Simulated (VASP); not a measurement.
# NbMoS4 (P-6m2) in VASP: a series of runs

NbMoS4 is run at these levels: PBE; tasks: single point.

Program: VASP 6.6.1. These are calculated values, not measurements. Logs are shortened: lines on timing, memory, paths and dates and some standing lists are left out, and cuts for length are marked.

### Step 1. The cell of the first run

Symmetry: P-6m2, No. 187, hexagonal system. The conventional cell has a = 3.268 Å, b = 3.268 Å, c = 13.918 Å, α = 90.00°, β = 90.00°, γ = 120.00°. Nb (site symmetry -6m2) has 6 S at 2.47 Å and 6 Nb at 3.27 Å within 3.3 Å. Within 3.3 Å of Mo (site symmetry -6m2) lie 6 S at 2.43 Å and 6 Mo at 3.27 Å. Within 3.3 Å of S (site symmetry 3m) lie 3 Nb at 2.47 Å and 7 S at 3.18 to 3.27 Å. Within 3.3 Å of S (site symmetry 3m) lie 3 Mo at 2.43 Å and 7 S at 3.07 to 3.27 Å.

### Step 2. Single point, PBE

INCAR

```
SYSTEM = NbMoS4
PREC     = Accurate       ! precision mode
ENCUT    = 500            ! plane-wave cutoff, eV
EDIFF    = 1E-6           ! SCF threshold, eV
ISMEAR   = 0              ! smearing method
SIGMA    = 0.1            ! smearing width, eV
LREAL    = .FALSE.        ! projectors in reciprocal space
LASPH    = .TRUE.         ! aspherical terms in the spheres
NELM     = 120            ! most SCF steps
ALGO     = Normal         ! electronic algorithm
ISIF     = 2              ! what is computed and relaxed
LWAVE    = .FALSE.        ! write WAVECAR
LCHARG   = .TRUE.         ! write CHGCAR
GGA      = PE             ! functional
LELF     = .TRUE.         ! ELF
LVHAR    = .TRUE.       
NBANDS   = 34             ! bands
GGA_COMPAT= .FALSE.
```

KPOINTS

```
Automatic mesh
0
G
  12 12 4
  0 0 0
```

POSCAR

```
NbMoS4
1.0
    3.2679323458      0.0000000000      0.0000000000
   -1.6339661729      2.8301124294      0.0000000000
    0.0000000000      0.0000000000     13.9179838250
Nb Mo S
1 1 4
Direct
    0.0000000000      0.0000000000      0.0000000000
    0.0000000000      0.0000000000      0.5000000000
    0.3333333333      0.6666666667      0.1141598227
    0.6666666667      0.3333333333      0.6102931990
    0.3333333333      0.6666666667      0.8858401773
    0.6666666667      0.3333333333      0.3897068010
```

Potentials or basis: VASP PAW PBE potentials, release 64 (Nb_sv, Mo_sv, S).

Command:

```sh
cat potpaw_PBE.64/Nb_sv/POTCAR potpaw_PBE.64/Mo_sv/POTCAR potpaw_PBE.64/S/POTCAR > POTCAR
mpirun -np 1 vasp_std > vasp.out
```

OUTCAR:

```text
SYSTEM = NbMoS4
   PREC = Accurate
   ENCUT = 500
   EDIFF = 1E-6
   ISMEAR = 0
   LREAL = .FALSE.
   LASPH = .TRUE.
   NELM = 120
   ISIF = 2
   GGA = PE

 ion  position               nearest neighbor table
   1  0.000  0.000  0.000-   3 2.47   5 2.47   3 2.47   5 2.47   3 2.47   5 2.47
   2  0.000  0.000  0.500-   4 2.43   6 2.43   4 2.43   6 2.43   4 2.43   6 2.43
   3  0.333  0.667  0.114-   1 2.47   1 2.47   1 2.47
   4  0.667  0.333  0.610-   2 2.43   2 2.43   2 2.43
   5  0.333  0.667  0.886-   1 2.47   1 2.47   1 2.47
   6  0.667  0.333  0.390-   2 2.43   2 2.43   2 2.43

  LATTYP: Found a hexagonal cell.
 ALAT       =     3.2679323458
 C/A-ratio  =     4.2589571485

  Lattice vectors:

 A1 = (   3.2679323458,   0.0000000000,   0.0000000000)
 A2 = (  -1.6339661729,   2.8301124294,   0.0000000000)
 A3 = (   0.0000000000,   0.0000000000,  13.9179838250)

Analysis of symmetry for initial positions (statically):
=====================================================================
 Subroutine PRICEL returns:
 Original cell was already a primitive cell.

 Routine SETGRP: Setting up the symmetry group for a
 hexagonal supercell.

 Subroutine GETGRP returns: Found 12 space group operations
 (whereof 12 operations were pure point group operations)
 out of a pool of 24 trial point group operations.

The static configuration has the point symmetry D_3h.

Analysis of symmetry for dynamics (positions and initial velocities):
=====================================================================
 Subroutine PRICEL returns:
 Original cell was already a primitive cell.

 Routine SETGRP: Setting up the symmetry group for a
 hexagonal supercell.

 Subroutine GETGRP returns: Found 12 space group operations
 (whereof 12 operations were pure point group operations)
 out of a pool of 24 trial point group operations.

The dynamic configuration has the point symmetry D_3h.

 Subroutine INISYM returns: Found 12 space group operations
 (whereof 12 operations are pure point group operations),
 and found     1 'primitive' translations

----------------------------------------------------------------------------------------

                                     Primitive cell

  volume of cell :     128.7221

  direct lattice vectors                    reciprocal lattice vectors
     3.267932346  0.000000000  0.000000000     0.306003887  0.176671426  0.000000000
    -1.633966173  2.830112429  0.000000000     0.000000000  0.353342853  0.000000000
     0.000000000  0.000000000 13.917983825     0.000000000  0.000000000  0.071849487

  length of vectors
     3.267932346  3.267932346 13.917983825     0.353342853  0.353342853  0.071849487

  position of ions in fractional coordinates (direct lattice)
     0.000000000  0.000000000  0.000000000
     0.000000000  0.000000000  0.500000000
     0.333333333  0.666666667  0.114159823
     0.666666667  0.333333333  0.610293199
     0.333333333  0.666666667  0.885840177
     0.666666667  0.333333333  0.389706801

  ion indices of the primitive-cell ions
   primitive index   ion index
                 1           1
                 2           2
                 3           3
                 4           4
                 5           5
                 6           6

----------------------------------------------------------------------------------------

 KPOINTS: Automatic mesh

Automatic generation of k-mesh.
 Grid dimensions read from file:
 generate k-points for:   12   12    4

 Generating k-lattice:

  Cartesian coordinates                     Fractional coordinates (reciprocal lattice)
     0.025500324  0.014722619  0.000000000     0.083333333  0.000000000  0.000000000
     0.000000000  0.029445238  0.000000000     0.000000000  0.083333333  0.000000000
     0.000000000  0.000000000  0.017962372     0.000000000  0.000000000  0.250000000

  Length of vectors
     0.029445238  0.029445238  0.017962372

  Shift w.r.t. Gamma in fractional coordinates (k-lattice)
     0.000000000  0.000000000  0.000000000

 Subroutine IBZKPT returns following result:
 ===========================================

 Found     57 irreducible k-points:

 Following reciprocal coordinates:
            Coordinates               Weight
  0.000000  0.000000  0.000000      1.000000
  0.083333  0.000000  0.000000      6.000000
  0.166667 -0.000000  0.000000      6.000000
  0.250000  0.000000  0.000000      6.000000
  0.333333  0.000000  0.000000      6.000000
  0.416667  0.000000  0.000000      6.000000
[... 16 lines left out ...]
  0.250000  0.000000  0.250000     12.000000
  0.333333  0.000000  0.250000     12.000000
 [... further k-points ...]
   k-points           NKPTS =     57   k-points in BZ     NKDIM =     57   number of bands    NBANDS=     34
   number of dos      NEDOS =    301   number of ions     NIONS =      6
   total plane-waves  NPLWV =  62208
   dimension x,y,z NGX =    24 NGY =   24 NGZ =  108
   dimension x,y,z NGXF=    48 NGYF=   48 NGZF=  216
   ions per type =               1   1   4
   NGX,Y,Z   is equivalent  to a cutoff of  12.21, 12.21, 12.90 a.u.
   NGXF,Y,Z  is equivalent  to a cutoff of  24.42, 24.42, 25.80 a.u.
 SYSTEM =  NbMoS4
   PREC   = accura    normal or accurate (medium, high low for compatibility)
   ISTART =      0    job   : 0-new  1-cont  2-samecut
   ICHARG =      2    charge: 1-file 2-atom 10-const
   ISPIN  =      1    spin polarized calculation?
   LNONCOLLINEAR =      F non collinear calculations
   LSORBIT =      F    spin-orbit coupling
   LASPH  =      T    aspherical Exc in radial PAW
   ENCUT  =  500.0 eV  36.75 Ry    6.06 a.u.   5.96  5.96 25.38*2*pi/ulx,y,z
   NELM   =    120;   NELMIN=  2; NELMDL= -5     # of ELM steps
   EDIFF  = 0.1E-05   stopping-criterion for ELM
   LREAL  =      F    real-space projection
   EDIFFG = 0.1E-04   stopping-criterion for IOM
   NSW    =      0    number of steps for IOM
   IBRION =     -1    ionic relax: 0-MD 1-quasi-New 2-CG
   NFREE  =      0    steps in history (QN), initial steepest desc. (CG)
   ISIF   =      2    stress and relaxation
   ISYM   =      2    0-nonsym 1-usesym 2-fastsym
   POTIM  = 0.5000    time-step for ionic-motion
   TEBEG  =    0.0;   TEEND  =   0.0 temperature during run
   PSTRESS=    0.0 pullay stress
   NELECT =      51.0000    total number of electrons
   NUPDOWN=      -1.0000    fix difference up-down
   EMIN   =  10.00;   EMAX   =-10.00  energy-range for DOS
   EFERMI =   0.00;   METHOD = LEGACY
   ISMEAR =     0;   SIGMA  =   0.10  broadening in eV -4-tet -1-fermi 0-gaus
   EFERMI_NEDOS =   21; number of points for ismear=-14 and -15
   IALGO  =     38    algorithm
   IMIX   =      4    mixing-type and parameters
     AMIX     =   0.40;   BMIX     =  1.00
     AMIX_MAG =   1.60;   BMIX_MAG =  1.00
  volume/ion in A,a.u.               =      21.45       144.78
  Fermi-wavevector in a.u.,A,eV,Ry     =   1.202395  2.272197 19.670677  1.445754
  Thomas-Fermi vector in A             =   2.338178
   LORBIT       =      0    0 simple, 1 ext, 2 COOP (PROOUT), +10 PAW based schemes
   GGA     = PE    functional components
   LHFCALC =     F    Hartree Fock is set to
   AEXX    =    0.0000 exact exchange contribution
   IVDW    =     0    specifies the selected vdW correction
   LEPSILON=     F    determine dielectric tensor
   LRPA    =     F    only Hartree local field effects (RPA)
 non-spin polarized calculation
 Gauss-broadening in eV      SIGMA  =   0.10
  energy-cutoff  :      500.00
  volume of cell :      128.72
 maximum number of plane-waves:      3306
 NGX is ok and might be reduce to    24
   NGX = 11   NGY = 11   NGZ = 51

 number of electron      50.9999999 magnetization

 Free energy of the ion-electron system (eV)
  ---------------------------------------------------
  ext. energy  EPLUGINS =         0.00000000
  ---------------------------------------------------
  free energy    TOTEN  =       -43.40050979 eV

  energy without entropy =      -43.38690098  energy(sigma->0) =      -43.39370539

 E-fermi :   5.0435     XC(G=0):  -9.6439

 val. band max:        5.0245581089   @ k =   0.4167   0.0833   0.5000
 cond. band min:       5.0836856639   @ k =   0.0000   0.0000   0.5000
 fundamental gap:      0.0591275549
 Fermi energy:         5.0434609603

 k-point     1 :       0.0000    0.0000    0.0000
  band No.  band energies     occupation
      1     -56.2393      2.00000
      2     -49.8147      2.00000
      3     -30.3299      2.00000
      4     -30.2107      2.00000
      5     -30.2107      2.00000
      6     -25.9310      2.00000
[... 26 lines left out ...]
     33       8.2970      0.00000
     34       8.2970      0.00000

 k-point     2 :       0.0833    0.0000    0.0000
  band No.  band energies     occupation
      1     -56.2376      2.00000
      2     -49.8117      2.00000
      3     -30.3261      2.00000
      4     -30.2301      2.00000
      5     -30.2152      2.00000
      6     -25.9244      2.00000
[... 26 lines left out ...]
     33       8.2177      0.00000
     34       8.3874      0.00000

 k-point     3 :       0.1667   -0.0000    0.0000
  band No.  band energies     occupation
      1     -56.2328      2.00000
      2     -49.8033      2.00000
      3     -30.3159      2.00000
      4     -30.2830      2.00000
      5     -30.2273      2.00000
      6     -25.9065      2.00000
[... 26 lines left out ...]
     33       8.2015      0.00000
     34       8.8350      0.00000
[... 704 lines left out ...]
 k-point    23 :       0.2500    0.0000    0.2500
  band No.  band energies     occupation
      1     -56.2262      2.00000
      2     -49.7919      2.00000
      3     -30.3543      2.00000
      4     -30.3020      2.00000
      5     -30.2439      2.00000
      6     -25.9362      2.00000
[... 26 lines left out ...]
     33       8.5619      0.00000
     34       9.3063      0.00000

 k-point    24 :       0.3333    0.0000    0.2500
  band No.  band energies     occupation
      1     -56.2196      2.00000
      2     -49.7804      2.00000
      3     -30.4249      2.00000
      4     -30.2880      2.00000
      5     -30.2604      2.00000
      6     -26.0481      2.00000
[... 26 lines left out ...]
     33       8.9814      0.00000
     34       9.6559      0.00000

 [... further k-points ...]

------------------------ aborting loop because EDIFF is reached ----------------------------------------

  FORCE on cell =-STRESS in cart. coord.  units (eV):
  Direction    XX          YY          ZZ          XY          YZ          ZX
  --------------------------------------------------------------------------------------
  -------------------------------------------------------------------------------------
  Total       -0.1746931     -0.1746931     -0.1901578      0.0000000      0.0000000      0.0000000
  in kB       -2.1743684     -2.1743684     -2.3668552      0.0000000      0.0000000      0.0000000
  external PRESSURE =      -2.2385307 kB  Pullay stress =       0.0000000 kB

 VOLUME and BASIS-vectors are now :
 -----------------------------------------------------------------------------
  energy-cutoff  :      500.00
  volume of cell :      128.72
      direct lattice vectors                 reciprocal lattice vectors
     3.267932346  0.000000000  0.000000000     0.306003887  0.176671426  0.000000000
    -1.633966173  2.830112429  0.000000000     0.000000000  0.353342853  0.000000000
     0.000000000  0.000000000 13.917983825     0.000000000  0.000000000  0.071849487

 POSITION                                       TOTAL-FORCE (eV/Angst)
 -----------------------------------------------------------------------------------
      0.00000      0.00000      0.00000        -0.000000     -0.000000      0.000000
      0.00000      0.00000      6.95899         0.000000     -0.000000      0.000000
     -0.00000      1.88674      1.58887         0.000000      0.000000     -0.038382
      1.63397      0.94337      8.49405         0.000000     -0.000000     -0.007824
     -0.00000      1.88674     12.32911        -0.000000      0.000000      0.038382
      1.63397      0.94337      5.42393         0.000000     -0.000000      0.007824
 -----------------------------------------------------------------------------------
    total drift:                                0.000000     -0.000000      0.000000

  FREE ENERGIE OF THE ION-ELECTRON SYSTEM (eV)
  ---------------------------------------------------
  free  energy   TOTEN  =       -43.4005097943 eV

  energy  without entropy=      -43.3869009803  energy(sigma->0) =      -43.39370539
```

It took 9 min on 1 thread of Intel Xeon 8259CL, shared host; peak memory 0.38 GiB.

Results:

- Free energy: -43.4005 eV
- Pressure: -0.2 GPa
- Largest force: 0.038 eV/Å
- Band gap on the k mesh: zero (an odd number of electrons rules out a gap without spin polarisation)

Forces on the atoms (eV/Å):
```
Nb   0.000  0.000  0.000
Mo   0.000  0.000  0.000
S    0.000  0.000 -0.038
S    0.000  0.000 -0.008
S    0.000  0.000  0.038
S    0.000  0.000  0.008
```

Levels at points of the mesh, in eV from the Fermi level:
```tsv
k point	band 23	band 24	band 25	band 26	band 27	band 28
(0.00, 0.00, 0.00)	-1.07	-1.07	-0.13	0.82	2.24	2.24
(0.50, 0.00, 0.00)	-1.52	-0.90	-0.87	-0.14	1.63	2.13
(0.00, 0.00, 0.50)	-1.07	-1.07	0.04	0.79	2.24	2.24
(0.50, 0.00, 0.50)	-1.52	-0.88	-0.87	-0.14	1.63	2.13
```

Caveat: this functional lacks dispersion, which binds the layers, so the pressure and a relaxed spacing across them are unreliable.

### Step 3. Single point, PBE

INCAR

```
SYSTEM = NbMoS4
PREC = Accurate
ENCUT = 500
EDIFF = 1E-6
ISMEAR = -1
SIGMA = 0.15
LREAL = .False.
LASPH = .True.
NELM = 120
ALGO = Normal
ISIF = 2
LWAVE = .False.
LCHARG = .False.
GGA = PE
NBANDS = 34
GGA_COMPAT = .False.
```

KPOINTS

```
regular mesh
0
Gamma
  12 12 4
  0 0 0
```

POSCAR

```
NbMoS4
1.0
    3.2694071788      0.0000000000      0.0000000000
   -1.6347035894      2.8313896722      0.0000000000
    0.0000000000      0.0000000000     13.9163207402
Nb Mo S
1 1 4
Direct
    0.0000000000      0.0000000000      0.0000000000
    0.0000000000      0.0000000000      0.5000000000
    0.3333333333      0.6666666667      0.1141579292
    0.6666666667      0.3333333333      0.6102737805
    0.3333333333      0.6666666667      0.8858420708
    0.6666666667      0.3333333333      0.3897262195
```

Potentials or basis: VASP PAW PBE potentials, release 64 (Nb_sv, Mo_sv, S).

Command:

```sh
cat potpaw_PBE.64/Nb_sv/POTCAR potpaw_PBE.64/Mo_sv/POTCAR potpaw_PBE.64/S/POTCAR > POTCAR
mpirun -np 1 vasp_std > vasp.out
```

Run time: 8.3 min. Hardware: 1 thread of Intel Xeon 8259CL, shared host; peak memory 0.38 GiB.

It converged, with:

```
Free energy            : -43.4831 eV
Pressure               : -0.2 GPa
Largest force          : 0.035 eV/Å
Band gap on the k mesh : zero (an odd number of electrons rules out a gap without spin polarisation)
```

Forces in eV/Å, atoms in the order of the input:
```
Nb   0.000  0.000  0.000
Mo   0.000  0.000  0.000
S    0.000  0.000 -0.035
S    0.000  0.000 -0.010
S    0.000  0.000  0.035
S    0.000  0.000  0.010
```

Levels at points of the mesh, in eV from the Fermi level:
| k point | band 21 | band 22 | band 23 | band 24 | band 25 | band 26 | band 27 | band 28 | band 29 | band 30 |
| --- | --- | --- | --- | --- | --- | --- | --- | --- | --- | --- |
| (0.00, 0.00, 0.00) | -2.17 | -1.25 | -1.11 | -1.11 | -0.28 | 0.78 | 2.07 | 2.07 | 2.38 | 2.38 |
| (0.50, 0.00, 0.00) | -2.19 | -1.70 | -1.59 | -1.07 | -0.91 | -0.18 | 1.45 | 1.95 | 3.21 | 3.24 |
| (0.00, 0.00, 0.50) | -1.95 | -1.67 | -1.11 | -1.11 | -0.12 | 0.75 | 2.07 | 2.07 | 2.38 | 2.38 |
| (0.50, 0.00, 0.50) | -2.13 | -1.69 | -1.68 | -1.04 | -0.91 | -0.17 | 1.45 | 1.95 | 3.21 | 3.23 |

Caveat: this functional lacks dispersion, which binds the layers, so the pressure and a relaxed spacing across them are unreliable.
